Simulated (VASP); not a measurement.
# Hf (Hafnium): zone-centre modes, functional by functional, part 2 of 2

Aim: the vibrations of Hf (Hafnium) at the zone centre, at several levels of theory. The starting structure is a measured crystal structure from the Crystallography Open Database.

VASP 6.6.1.

Results so far: LDA B1g 108.5 cm⁻¹; LDA at the measured cell B1g 72.2 cm⁻¹; PBEsol B1g 97.9 cm⁻¹.

### 5. Modes with PBE

Level of this step: PBE; plane waves and PAW (Hf_pv) (VASP).

PBE, the usual starting point, adds the gradient of the density. The cell comes from a relaxation at this level, not shown (44.89 Å³).

INCAR reads:

```
SYSTEM = Hf
PREC = Accurate
ENCUT = 450
EDIFF = 1E-08
NELM = 100
ISMEAR = 1
SIGMA = 0.15
LREAL = .FALSE.
ALGO = Normal
GGA = PE
NBANDS = 16
LORBIT = 11
LWAVE = .FALSE.
LCHARG = .FALSE.
KPAR = 2
IBRION = 8
ISIF = 2
```

POSCAR reads:

```
Hf
1.0
    3.2003659175      0.0000000000      0.0000000000
   -1.6001829587      2.7715981860      0.0000000000
    0.0000000000      0.0000000000      5.0611080479
Hf
2
Direct
    0.6666666667      0.3333333333      0.7500000000
    0.3333333333      0.6666666667      0.2500000000
```

KPOINTS reads:

```
Automatic mesh
0
Gamma
12 12 8
0 0 0
```

The projector-augmented-wave data sets are Hf_pv (PBE family, release 64).

Run with:

```bash
$ mpirun -np 2 vasp_std
```

The program printed:

```text
[banner, memory and clock lines left out]
running    2 mpi-ranks, on    1 nodes
[...]
LDA part: xc-table for (Slater+PW92), standard interpolation
 POSCAR, INCAR and KPOINTS ok, starting setup
[...]
entering main loop
       N       E                     dE             d eps       ncg     rms          rms(c)
DAV:   1     0.447358634818E+02    0.44736E+02   -0.10727E+04  3048   0.106E+03
DAV:   2    -0.190246907689E+02   -0.63761E+02   -0.62401E+02  4040   0.238E+02
DAV:   3    -0.205582222583E+02   -0.15335E+01   -0.15093E+01  4064   0.259E+01
DAV:   4    -0.205698808789E+02   -0.11659E-01   -0.11658E-01  3752   0.281E+00
[...]
DAV:  13    -0.198484991139E+02    0.10959E-06   -0.16686E-08  2984   0.107E-03    0.194E-03
DAV:  14    -0.198484990622E+02    0.51746E-07   -0.19773E-09  2288   0.409E-04    0.224E-04
DAV:  15    -0.198484990627E+02   -0.54433E-09   -0.30761E-10  2184   0.145E-04
   1 F= -.19848499E+02 E0= -.19848460E+02  d E =-.117817E-03
 Linear response reoptimize wavefunctions to high precision
[...]
RMM:  15    -0.207835652223E+00   -0.11092E-07   -0.15432E-07 23220   0.539E-05    0.204E-05
RMM:  16    -0.207835664144E+00   -0.11921E-07   -0.78460E-08 22396   0.509E-05    0.196E-05
RMM:  17    -0.207835665549E+00   -0.14054E-08   -0.41338E-08 16807   0.484E-05    0.658E-06
 first order change of Fermi-energy  -0.90640E-08
 force on displaced ion       1 direction 1 :  -2.039   0.000   0.000
 Linear response progress:
  Degree of freedom:   2/  2
       N       E                     dE             d eps       ncg     rms          rms(c)
RMM:   1    -0.243707289652E+00   -0.24371E+00    0.48181E+00  4378   0.124E+01
RMM:   2    -0.254284580932E+00   -0.10577E-01   -0.42651E-02  6534   0.127E+00    0.702E-01
RMM:   3    -0.253805495516E+00    0.47909E-03   -0.55124E-03  7691   0.283E-01    0.190E-01
RMM:   4    -0.253415894154E+00    0.38960E-03   -0.82615E-04  9082   0.101E-01    0.200E-01
[...]
RMM:  22    -0.252949732228E+00    0.31332E-07   -0.54866E-06  4262   0.553E-05    0.923E-07
RMM:  23    -0.252949743182E+00   -0.10954E-07   -0.56740E-06  4090   0.553E-05    0.992E-07
RMM:  24    -0.252949753594E+00   -0.10412E-07   -0.57354E-06  3922   0.553E-05    0.892E-07
 first order change of Fermi-energy  -0.13873E-03
 force on displaced ion       1 direction 3 :  -0.000  -0.000  -2.509
 Linear response finished
```

It took 2.5 min on 2 MPI ranks of Intel Xeon Platinum 8488C (Sapphire Rapids), shared host; peak memory 0.99 GiB; 4.8 min of CPU time.

Parts of OUTCAR (step 5):

```text
  Total       -0.0022139     -0.0022139     -0.0023920     -0.0000000     -0.0000000      0.0000000
  in kB       -0.0790123     -0.0790123     -0.0853668     -0.0000000     -0.0000000      0.0000000
  external PRESSURE =      -0.0811305 kB  Pullay stress =       0.0000000 kB

 POSITION                                       TOTAL-FORCE (eV/Angst)
 -----------------------------------------------------------------------------------
      1.60018      0.92387      3.79583         0.000000      0.000000      0.000000
     -0.00000      1.84773      1.26528        -0.000000     -0.000000      0.000000
 -----------------------------------------------------------------------------------
    total drift:                               -0.000000      0.000000     -0.000000

[... 1 part as in an earlier step ...]

[... 1 further part left out ...]
```

With PBE the modes are B1g 87.4, E2g 78.8 cm⁻¹; the largest shift is -21.1 cm⁻¹, in B1g, from LDA.

### 6. Modes with PBEsol + D3(BJ)

D3 with Becke-Johnson damping keeps a finite attraction at short range. The cell comes from a relaxation at this level, not shown (41.57 Å³).

Edit INCAR of step 5 so:

```diff
@@ -9,3 +9,4 @@
 ALGO = Normal
-GGA = PE
+GGA = PS
+IVDW = 12
 NBANDS = 16
@@ -15,3 +16,6 @@
 KPAR = 2
-IBRION = 8
+IBRION = 6
+NFREE = 2
+POTIM = 0.015
+NSW = 1
 ISIF = 2
```

POSCAR reads:

```
Hf
1.0
    3.1164741844      0.0000000000      0.0000000000
   -1.5582370922      2.6989458139      0.0000000000
    0.0000000000      0.0000000000      4.9418133600
Hf
2
Direct
    0.6666666667      0.3333333333      0.7500000000
    0.3333333333      0.6666666667      0.2500000000
```

KPOINTS is that of step 5.

Run with:

```bash
$ mpirun -np 2 vasp_std
```

The program printed:

```text
[banner, memory and clock lines left out]
running    2 mpi-ranks, on    1 nodes
[...]
[... a notice as in an earlier step ...]

 LDA part: xc-table for (Slater+PW92), standard interpolation
 POSCAR, INCAR and KPOINTS ok, starting setup
[...]
entering main loop
       N       E                     dE             d eps       ncg     rms          rms(c)
DAV:   1     0.440579400090E+02    0.44058E+02   -0.10777E+04  3040   0.108E+03
DAV:   2    -0.202058259745E+02   -0.64264E+02   -0.62715E+02  4016   0.238E+02
DAV:   3    -0.216836939870E+02   -0.14779E+01   -0.14709E+01  4000   0.256E+01
DAV:   4    -0.216941362713E+02   -0.10442E-01   -0.10441E-01  3792   0.265E+00
[...]
DAV:  13    -0.209838806349E+02    0.55539E-07   -0.13537E-08  2696   0.909E-04    0.153E-03
DAV:  14    -0.209838806130E+02    0.21944E-07   -0.13765E-09  2176   0.316E-04    0.308E-04
DAV:  15    -0.209838806102E+02    0.27701E-08   -0.23204E-10  2080   0.121E-04
   1 F= -.22087991E+02 E0= -.22088540E+02  d E =0.164550E-02
[... from here on, the cycles between the ionic steps are left out ...]
   2 F= -.22087768E+02 E0= -.22088314E+02  d E =0.163752E-02
   3 F= -.22087768E+02 E0= -.22088314E+02  d E =0.163752E-02
   4 F= -.22087511E+02 E0= -.22088043E+02  d E =0.159551E-02
   5 F= -.22087511E+02 E0= -.22088043E+02  d E =0.159552E-02
 Finite differences progress:
  Degree of freedom:   2/  2
  Displacement:        2/  2
  Total:               4/  4
```

Wall time 88 s (2 MPI ranks); peak memory 0.78 GiB; 2.8 min of CPU time.

Parts of OUTCAR (step 6):

```text
 Edisp (eV)   -1.10411

 Edisp (eV)   -1.10411

  Total       0.00423     0.00423     0.00423     0.00000     0.00000     0.00000
  in kB       0.16315     0.16315     0.16296     0.00000     0.00000     0.00000
  external pressure =        0.16 kB  Pullay stress =        0.00 kB

 POSITION                                       TOTAL-FORCE (eV/Angst)
 -----------------------------------------------------------------------------------
      1.55824      0.89965      3.69136         0.000000     -0.000000      0.064114
     -0.00000      1.79930      1.23545        -0.000000      0.000000     -0.064114
 -----------------------------------------------------------------------------------
    total drift:                               -0.000000      0.000000     -0.000854

  FREE ENERGIE OF THE ION-ELECTRON SYSTEM (eV)
  ---------------------------------------------------
  free  energy   TOTEN  =       -22.0875114379 eV

  energy  without entropy=      -22.0891069551  energy(sigma->0) =      -22.08804328

[... 1 part as in an earlier step ...]

[... 2 further parts left out ...]
[key lines of the parts left out:]
E-fermi :   5.3077
```

The last energy, forces and stress in OUTCAR belong to the last displaced cell, not to that of POSCAR.

With PBEsol + D3(BJ) the modes are B1g 114.1, E2g 78.0 cm⁻¹; the largest shift is +5.6 cm⁻¹, in B1g, from LDA.

### 7. Modes with r2SCAN

r2SCAN adds the kinetic-energy density, costs more than a GGA and is run with LASPH. The cell comes from a relaxation at this level, not shown (44.49 Å³).

Edit INCAR of step 6 so:

```diff
@@ -9,4 +9,4 @@
 ALGO = Normal
-GGA = PS
-IVDW = 12
+METAGGA = R2SCAN
+LASPH = .TRUE.
 NBANDS = 16
```

POSCAR reads:

```
Hf
1.0
    3.1935364538      0.0000000000      0.0000000000
   -1.5967682269      2.7656836969      0.0000000000
    0.0000000000      0.0000000000      5.0371103975
Hf
2
Direct
    0.6666666667      0.3333333333      0.7500000000
    0.3333333333      0.6666666667      0.2500000000
```

KPOINTS is that of step 6.

Run with:

```bash
$ mpirun -np 2 vasp_std
```

The program printed:

```text
[banner, memory and clock lines left out]
running    2 mpi-ranks, on    1 nodes
[...]
[... a notice as in an earlier step ...]

 LDA part: xc-table for (None), standard interpolation
 POSCAR, INCAR and KPOINTS ok, starting setup
[...]
entering main loop
       N       E                     dE             d eps       ncg     rms          rms(c)
DAV:   1    -0.291190976995E+02   -0.29119E+02   -0.11124E+04  3080   0.111E+03
DAV:   2    -0.943831686989E+02   -0.65264E+02   -0.63710E+02  4056   0.245E+02
DAV:   3    -0.959715534683E+02   -0.15884E+01   -0.15749E+01  4032   0.269E+01
DAV:   4    -0.959854280678E+02   -0.13875E-01   -0.13872E-01  3856   0.308E+00
[...]
DAV:  14    -0.903035955694E+02   -0.29793E-06   -0.83918E-09  2520   0.863E-04    0.192E-04
DAV:  15    -0.903035955334E+02    0.35983E-07   -0.59063E-10  2328   0.217E-04    0.137E-04
DAV:  16    -0.903035955400E+02   -0.66359E-08   -0.94662E-11  1984   0.841E-05
   1 F= -.90303596E+02 E0= -.90303422E+02  d E =-.520817E-03
[... from here on, the cycles between the ionic steps are left out ...]
   2 F= -.90303324E+02 E0= -.90303158E+02  d E =-.495950E-03
   3 F= -.90303324E+02 E0= -.90303158E+02  d E =-.495970E-03
   4 F= -.90303352E+02 E0= -.90303238E+02  d E =-.343914E-03
   5 F= -.90303352E+02 E0= -.90303238E+02  d E =-.343924E-03
 Finite differences progress:
  Degree of freedom:   2/  2
  Displacement:        2/  2
  Total:               4/  4
```

The job ended after 5.5 min (2 MPI ranks; peak memory 0.79 GiB).

OUTCAR, selected parts (step 7):

```text
  Total        0.0014803      0.0014803      0.0055108      0.0000000      0.0000000      0.0000000
  in kB        0.0533087      0.0533087      0.1984600      0.0000000      0.0000000      0.0000000
  external PRESSURE =       0.1016925 kB  Pullay stress =       0.0000000 kB

 POSITION                                       TOTAL-FORCE (eV/Angst)
 -----------------------------------------------------------------------------------
      1.59677      0.92189      3.76283         0.000000      0.000000      0.033202
     -0.00000      1.84379      1.25928         0.000000     -0.000000     -0.033202
 -----------------------------------------------------------------------------------
    total drift:                               -0.000000      0.000000     -0.000049

  FREE ENERGIE OF THE ION-ELECTRON SYSTEM (eV)
  ---------------------------------------------------
  free  energy   TOTEN  =       -90.3033524662 eV

  energy  without entropy=      -90.3030085426  energy(sigma->0) =      -90.30323783

[... 1 part as in an earlier step ...]

[... 2 further parts left out ...]
[key lines of the parts left out:]
E-fermi :   4.8898
```

With r2SCAN the modes are E2g 85.4, B1g 82.1 cm⁻¹; the largest shift is -26.4 cm⁻¹, in B1g, from LDA.

### 8. Modes with r2SCAN + rVV10

rVV10 adds a nonlocal correlation energy for dispersion. The cell comes from a relaxation at this level, not shown (44.18 Å³).

Edit INCAR of step 7 so:

```diff
@@ -10,2 +10,6 @@
 METAGGA = R2SCAN
+LUSE_VDW = .TRUE.
+IVDW_NL = 2
+BPARAM = 11.95
+CPARAM = 0.0093
 LASPH = .TRUE.
```

POSCAR reads:

```
Hf
1.0
    3.1860433429      0.0000000000      0.0000000000
   -1.5930216714      2.7591944725      0.0000000000
    0.0000000000      0.0000000000      5.0254975518
Hf
2
Direct
    0.6666666667      0.3333333333      0.7500000000
    0.3333333333      0.6666666667      0.2500000000
```

KPOINTS is that of step 7.

Run with:

```bash
$ mpirun -np 2 vasp_std
```

The program printed:

```text
[banner, memory and clock lines left out]
running    2 mpi-ranks, on    1 nodes
[...]
|                                                                             |
|               ----> ADVICE to this user running VASP <----                  |
|                                                                             |
|     You have switched on vdW-DFT.                                           |
|     This routine was written and supplied by Jiri Klimes. We recommend      |
|     that you carefully read and cite the following publications:            |
|       J. Klimes, D.R. Bowler, A. Michelides                                 |
|          J. Phys.: Cond Matt. 22 022201 (2010)                              |
|       J. Klimes, D.R. Bowler, A. Michelides                                 |
|          Phys. Rev. B. 83, 195131 (2011)                                    |
|     and references therein.                                                 |
|                                                                             |

[...]
Total rVV10 correction in eV:      0.3504310    22.5152502
Total rVV10 correction in eV:      0.3504310    22.5152502
DAV:  14    -0.899520737180E+02   -0.27259E-06   -0.60656E-09  2512   0.741E-04    0.280E-04
Total rVV10 correction in eV:      0.3504313    22.5152502
Total rVV10 correction in eV:      0.3504313    22.5152502
DAV:  15    -0.899520736771E+02    0.40932E-07   -0.50074E-10  2248   0.193E-04    0.109E-04
Total rVV10 correction in eV:      0.3504312    22.5152502
Total rVV10 correction in eV:      0.3504312    22.5152502
DAV:  16    -0.899520736821E+02   -0.50261E-08   -0.76434E-11  2072   0.740E-05
Total rVV10 correction in eV:      0.3504312    22.5152502
Total rVV10 correction in eV:      0.3504312    22.5152502
Total rVV10 correction in eV:      0.3504312    22.5152502
Total rVV10 correction in eV:      0.3504312    22.5152502
   1 F= -.89952074E+02 E0= -.89951828E+02  d E =-.736095E-03
[... from here on, the cycles between the ionic steps are left out ...]
   2 F= -.89951802E+02 E0= -.89951565E+02  d E =-.709213E-03
   3 F= -.89951802E+02 E0= -.89951565E+02  d E =-.709191E-03
   4 F= -.89951806E+02 E0= -.89951620E+02  d E =-.559915E-03
   5 F= -.89951806E+02 E0= -.89951620E+02  d E =-.559925E-03
 Finite differences progress:
  Degree of freedom:   2/  2
  Displacement:        2/  2
  Total:               4/  4
```

It took 7.3 min on 2 MPI ranks; peak memory 0.86 GiB; 15 min of CPU time.

OUTCAR, selected parts (step 8):

```text
  Total       -0.0017477     -0.0017477      0.0056142     -0.0000000     -0.0000000      0.0000000
  in kB       -0.0633822     -0.0633822      0.2036029     -0.0000000     -0.0000000      0.0000000
  external PRESSURE =       0.0256128 kB  Pullay stress =       0.0000000 kB

 POSITION                                       TOTAL-FORCE (eV/Angst)
 -----------------------------------------------------------------------------------
      1.59302      0.91973      3.75412        -0.000000     -0.000000      0.036498
     -0.00000      1.83946      1.25637         0.000000      0.000000     -0.036498
 -----------------------------------------------------------------------------------
    total drift:                                0.000000      0.000000     -0.000067

  FREE ENERGIE OF THE ION-ELECTRON SYSTEM (eV)
  ---------------------------------------------------
  free  energy   TOTEN  =       -89.9518062123 eV

  energy  without entropy=      -89.9512462868  energy(sigma->0) =      -89.95161957

[... 1 part as in an earlier step ...]

[... 2 further parts left out ...]
[key lines of the parts left out:]
E-fermi :   4.9263
```

With r2SCAN + rVV10 the modes are B1g 86.1, E2g 85.4 cm⁻¹; the largest shift is -22.4 cm⁻¹, in B1g, from LDA.

### 9. All runs side by side

| run | B1g | E2g | method | core minutes |
| --- | --- | --- | --- | --- |
| LDA | 108.5 | 75.1 | perturbation theory | 6.54 |
| LDA at the measured cell | 72.2 | 73.0 | perturbation theory | 5.2 |
| PBEsol | 97.9 | 76.9 | perturbation theory | 4.97 |
| PBE | 87.4 | 78.8 | perturbation theory | 4.93 |
| PBEsol + D3(BJ) | 114.1 | 78.0 | finite displacements | 2.93 |
| r2SCAN | 82.1 | 85.4 | finite displacements | 11.0 |
| r2SCAN + rVV10 | 86.1 | 85.4 | finite displacements | 14.6 |

Modes are in cm⁻¹, degenerate ones as one, matched between runs by symmetry and order. A number in brackets counts the listed modes of one symmetry from the lowest. The symmetry labels come from an automatic analysis and can be wrong where levels nearly coincide. Core minutes are wall time times ranks of the run shown, on a shared host.

### 10. What came out

| Item | Value |
| --- | --- |
| B1g, LDA | 108.5 cm⁻¹ |
| E2g, LDA | 75.1 cm⁻¹ |
| B1g, LDA at the measured cell | 72.2 cm⁻¹ |
| E2g, LDA at the measured cell | 73.0 cm⁻¹ |
| B1g, PBEsol | 97.9 cm⁻¹ |
| E2g, PBEsol | 76.9 cm⁻¹ |
| B1g, PBE | 87.4 cm⁻¹ |
| E2g, PBE | 78.8 cm⁻¹ |
| B1g, PBEsol + D3(BJ) | 114.1 cm⁻¹ |
| E2g, PBEsol + D3(BJ) | 78.0 cm⁻¹ |
| B1g, r2SCAN | 82.1 cm⁻¹ |
| E2g, r2SCAN | 85.4 cm⁻¹ |
| B1g, r2SCAN + rVV10 | 86.1 cm⁻¹ |
| E2g, r2SCAN + rVV10 | 85.4 cm⁻¹ |

In words: Among the runs matched mode by mode, on the cells relaxed at each level, the B1g mode of Hf (Hafnium), the highest of the listed ones in the run with LDA, lies between 82.1 cm⁻¹ (r2SCAN) and 114 cm⁻¹ (PBEsol + D3(BJ)). Among the runs matched mode by mode, on the cells relaxed at each level, the E2g mode of Hf (Hafnium), the lowest of the listed ones in the run with LDA, lies between 75.1 cm⁻¹ (LDA) and 85.4 cm⁻¹ (r2SCAN). Taking the measured cell, +7.4 % in volume, instead of the one relaxed with LDA moves B1g by -36.3 cm⁻¹. Some levels use perturbation theory and the others finite displacements, so their times can't be compared. LASPH is on in some of these runs and off in others, which adds a little to the differences. The mesh isn't converged: on a 16×16×10 mesh, in a run told elsewhere, B1g with LDA is 112.4 cm⁻¹ in place of 108.5. These runs have no gap, or one under 0.08 eV; such runs hang more on mesh and smearing. Spin-orbit coupling is left out, which can matter with elements this heavy. A dispersion term summed over pairs of atoms is doubtful in a bulk metal. The frequencies are harmonic. Further runs on this material are not shown.

[Lines on the potential files, build, host, timing and source positions are cut from VASP's logs without a mark.]

[Logs are printed without paths, hosts, clocks, repeated set-up lines and the standing remarks that a program may print on its own settings, such as how far it seeks lower states.]

[Hosts, paths, dates, database ids (printed as entryN), source tags and the programs' standing remarks are cut or masked in the printed files.]
